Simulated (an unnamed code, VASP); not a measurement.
## TiSe2: VASP beside the unnamed code

Aim: how closely do two programs agree when they are given the same cell, functional and k mesh?

Method: plane waves, with VASP 6.6.1 beside it; zone-centre phonons at PBEsol, in the unnamed code.

### 1. The structure

The structure is trigonal, space group P-3m1 (No. 164). The conventional cell has a = 3.476 Å, b = 3.476 Å, c = 5.936 Å, α = 90.00°, β = 90.00°, γ = 120.00°. Nearest to Se lie 3 Ti at 2.53 Å. Nearest to Ti lie 6 Se at 2.53 Å. Farther neighbours and most contacts between anions are not listed.

Structure file:

```cif
data_structure
_symmetry_space_group_name_H-M 'P 1'
_symmetry_Int_Tables_number 1
_cell_length_a 3.4756
_cell_length_b 3.4756
_cell_length_c 5.9355
_cell_angle_alpha 90.000
_cell_angle_beta 90.000
_cell_angle_gamma 120.000
_cell_volume 62.10
loop_
_atom_site_label
_atom_site_type_symbol
_atom_site_fract_x
_atom_site_fract_y
_atom_site_fract_z
_atom_site_occupancy
Se1 Se 0.66667 0.33333 0.73923 1
Se2 Se 0.33333 0.66667 0.26077 1
Ti3 Ti 0.00000 0.00000 0.00000 1
```

### 2. The unnamed code: zone-centre phonons, PBEsol

The unnamed code runs on its default PAW (the set named soft_2) files.

Second derivatives magnify differences that forces hide, and they need a tight electronic threshold.

input.yaml

```yaml
crystal:
  lattice:
    - [3.4756418301, 0.0, 0.0]
    - [-1.737820915, 3.0099941194, 0.0]
    - [0.0, 0.0, 5.93554274]
  atoms:
    - { symbol: Se, position: [0.6666666667, 0.3333333333, 0.7392307447] }
    - { symbol: Se, position: [0.3333333333, 0.6666666667, 0.2607692553] }
    - { symbol: Ti, position: [0.0, 0.0, 0.0] }
hamiltonian:
  xc: pbesol
  pseudopotentials: { kind: paw }
kpoints:
  mp_grid: { grid: [14, 14, 8] }
scf:
  occupations: { method: gaussian, width: 0.05 }
phonons:
  method: dfpt
  qpoints: [[0, 0, 0]]
```

Run with:

```
$ dft run input.yaml --threads 4 --pin off --max-ram 9216MiB --backend cpu --events-out ev --progress --plain --runs-dir out
```

Numbers of over 12 decimals in the logs are rounded to 6 here.

The log of the run:

```text
Engine: dft, aarch64-unknown-linux-gnu
Pseudopotentials: kind: paw
Pseudopotential: Se, paw, valence charge 16, recommended cutoff 420 eV (normal), Se.paw
Pseudopotential: Ti, paw, valence charge 12, recommended cutoff 420 eV (normal), Ti.paw
Functional definition: PBEsol
  exchange = pbesol_x
  correlation = pbesol_c
Crystal: 3 atoms, lattice volume = 62.096 Å³
Basis set: ecut = 420 eV, 1213 PW (Γ), exchange–correlation on 48×48×80 points (8 copies of the dense FFT grid, shifted against one another)
Bands: 27, of which v1, the nominal top of the filled ones, is band 22 counted from 1 (21 counted from 0)
Symmetry: 12 space group operations
k-points: 429 of 1568 (irreducible under 2 space group operations, time reversal used)
Non-local potential: Se, projectors of the file, l = 0: 2, l = 1: 2, l = 2: 3, l = 3: 1
Non-local potential: Ti, projectors of the file, l = 0: 3, l = 1: 2, l = 2: 3, l = 3: 1
PAW form: soft (Blöchl's): semilocal exchange-correlation on the pseudo side does not see the compensation charge
PAW frozen core: Se, regenerated for the run's functional, and the local potential with it (the file was generated under x = pbe(κ = 0.804, μ = 0.219515), c = pbe(β = 0.066725))
PAW frozen core: Ti, regenerated for the run's functional, and the local potential with it (the file was generated under x = pbe(κ = 0.804, μ = 0.219515), c = pbe(β = 0.066725))
PAW one-centre angular grid: Se, 590 points (default); XC on 64 Gauss nodes
PAW one-centre angular grid: Ti, 590 points (default); XC on 64 Gauss nodes
Initial density: superposition of atomic densities (neutral atoms: chi_scale 0, normalization atom), corrected by the library's trained network
Initial wavefunctions: pseudopotential atomic-orbital guess
Functional: x = pbesol(κ = 0.804, μ = 0.123457), c = pbesol(β = 0.046)
SCF iter   1: F=—  HF=-13325.745515 eV  |F-HF|=—  |Δ(HF+E_count)|=         —  Δρ=5.18e-3  dr2=2.38e-2  ethr=1.77e-3  ⟨swp⟩=5.7  Hψ=42404  notcnv=0
preconditioner: auto → LDOS  [metal: Δε(μ)=0.003 eV  Ē_g=7.396 eV  σ=0.050 eV  W_gap=0.03  n_scr=22 (ndim 8)  ℏωp=18.8 eV  f_vac=0.021  D(μ)=0.88/eV (n_scr^D=2)  β→1.0]
SCF iter   2: F=—  HF=-13325.748700 eV  |F-HF|=—  |Δ(HF+E_count)|=   3.18e-3  Δρ=6.72e-3  dr2=5.24e-2  ethr=5.42e-5  ⟨swp⟩=2.1  Hψ=25933  notcnv=0  defer=355
SCF iter   3: F=—  HF=-13325.742587 eV  |F-HF|=—  |Δ(HF+E_count)|=   6.11e-3  Δρ=9.84e-4  dr2=1.51e-3  ethr=5.42e-5  ⟨swp⟩=2.0  Hψ=15523  notcnv=0  defer=355
SCF iter   4: F=—  HF=-13325.742400 eV  |F-HF|=—  |Δ(HF+E_count)|=   1.86e-4  Δρ=1.30e-4  dr2=2.61e-5  ethr=3.44e-6  ⟨swp⟩=2.1  Hψ=14244  notcnv=0  defer=355
SCF iter   5: F=—  HF=-13325.742389 eV  |F-HF|=—  |Δ(HF+E_count)|=   1.12e-5  Δρ=2.85e-5  dr2=5.01e-7  ethr=5.94e-8  ⟨swp⟩=2.0  Hψ=20243  notcnv=0  defer=355
SCF iter   6: F=—  HF=-13325.742390 eV  |F-HF|=—  |Δ(HF+E_count)|=   4.12e-7  Δρ=1.02e-5  dr2=8.04e-8  ethr=1.14e-9  ⟨swp⟩=2.0  Hψ=20260  notcnv=0  defer=355
SCF iter   7: F=—  HF=-13325.742390 eV  |F-HF|=—  |Δ(HF+E_count)|=   1.85e-8  Δρ=1.98e-6  dr2=9.58e-10  ethr=1.83e-10  ⟨swp⟩=3.0  Hψ=20911  notcnv=0  defer=355
SCF iter   8: F=—  HF=-13325.742390 eV  |F-HF|=—  |Δ(HF+E_count)|=   1.48e-9  Δρ=5.15e-7  dr2=6.43e-11  ethr=2.18e-12  ⟨swp⟩=2.0  Hψ=13818  notcnv=0  defer=355
SCF iter   9: F=-13325.742390 eV  HF=-13325.742390 eV  |F-HF|=0.00e0  |Δ(HF+E_count)|=  1.26e-10  Δρ=6.04e-8  dr2=1.03e-12  ethr=1.00e-12  ⟨swp⟩=7.7  Hψ=51154  notcnv=0
SCF 1 converged in 9 iterations: F = -13325.742390 eV  dr2 = 1.03e-12
  greatest PAW one-centre occupation: 1.000 electrons in one spin orbital (limit 2), on the Se atom at site 1 (counted from 0), in its partial waves of l = 2
DFPT response loops at Γ: preconditioner auto → Kerker (q_TF=auto, 2.576 Å⁻¹) (partly filled bands, converged f_vac=0.020); β = 1.00, the filter's whole step (`scf.mixing.beta` (0.50) is not read by the response loops under this deck's `scf.mixing.preconditioner`; to damp them name `kerker` or `kerker_dos`, under which they read `scf.mixing.beta`, and type it under 1.00, their step now; both keys bind the ground state too); Broyden in place of MSR1
SCF converged after 9 iterations
Free energy (F): -13325.742390 eV
Harris-Foulkes:  -13325.742390 eV  (|F-HF|=0.00e0)
Internal energy: -13325.741213 eV  (E = F + TS)
E sigma→0 (E₀):  -13325.741801 eV
Entropy (-TS):   -0.001177 eV (-0.392 meV/atom)
Fermi energy:    10.235809 eV
--- Per-component energies (eV) ---
  E_band       = -898.027968
  E_kinetic    = 510.418506
  E_local      = -5601.387068  (includes V_loc(G=0)·N_el)
  E_nonlocal   = -1177.426393
  E_hartree    = 2711.568745
  E_xc         = -304.844732
  E_vxc        = -319.644885  (∫ρ·V_xc dr)
  E_paw        = -4757.132486  (= ΣΔE_a)
  E_vpaw       = 266.875465  (= ΣTr[D̂ρ^β])
  E_aug_tail   = -0.001076  (compensation charges beyond the density's cutoff)
  E_ewald      = -4709.092993
  E_core_change = 2.156285  (= ΣΔE_core)
  E_smearing   = -0.001177  (= −TS)
  E_closure    = 0.000000  (closes the sum)
  Σ components = -13325.742390   (vs F -13325.742390, Δ=0.00e0)
--- Band table (eV; the first three rows and the last of 429) ---
  k-point 0: bands = [... 18 lower, 8.0013, 10.4948, 10.7489, 10.7489, 10.7980, 10.8770, 10.8770, 13.6537, ... 1 higher]
  k-point 1: bands = [... 18 lower, 8.0107, 9.8844, 10.7446, 10.7446, 10.8367, 10.8367, 11.1377, 13.7130, ... 1 higher]
  k-point 2: bands = [... 18 lower, 8.0338, 8.9642, 10.7212, 10.7212, 10.7564, 10.7564, 11.3713, 13.8538, ... 1 higher]
  k-point 428: bands = [... 18 lower, 6.9962, 7.2123, 7.6655, 8.2995, 11.2573, 11.7423, 11.9735, 12.8721, ... 1 higher]
--- Phonons (Γ-DFPT): 4 representative perturbations + reference, on 429 of 1568 k-points (Σ response iterations 13) ---
  k mesh reduced under 2 symmetry operations, with k and −k counted as one. Each operation leaves every solved perturbation unchanged. A smaller set is not used because it would not reduce the number of displacements times k-points to solve
  ASR residual: 2.092e-5 → 0.000e0 eV/Å²; symmetrization residual: 1.465e-5 eV/Å²
  ASR residual per site (eV/Å²): 2.09e-5 2.09e-5 6.40e-6
  Γ frequencies (cm⁻¹): 0.00 0.00 0.00 139.05 139.05 157.40 157.40 198.65 307.82
  non-analytic LO–TO correction: not included (Born effective charges unavailable; polar crystals: no LO–TO splitting at Γ)
--- Phonons (arbitrary-q DFPT): 1 explicit q-point ---
  q = [0, 0, 0] (of the zone-centre solve; hermiticity 1.25e-6, symmetrization 5.72e-7): -0.00 0.00 0.00 139.05 139.05 157.40 157.40 198.65 307.82
  sum rule: each row above includes the acoustic sum rule's correction from the zone centre's row sums; it moved no ω² by more than (0.27 cm⁻¹)²
```

Run time: 2.5 min. Hardware: 4 threads of Arm Neoverse N1, shared host; peak memory 2.4 GiB; 9.2 min of CPU time.

(Part 1 of 2 ends here.)

[Lines on the potential files, build, host, timing and source positions are cut from VASP's logs without a mark.]

[Logs are printed without paths, hosts, clocks, repeated set-up lines and the standing remarks that a program may print on its own settings, such as how far it seeks lower states.]

[Hosts, paths, dates, database ids (printed as entryN), source tags and the programs' standing remarks are cut or masked in the printed files.]
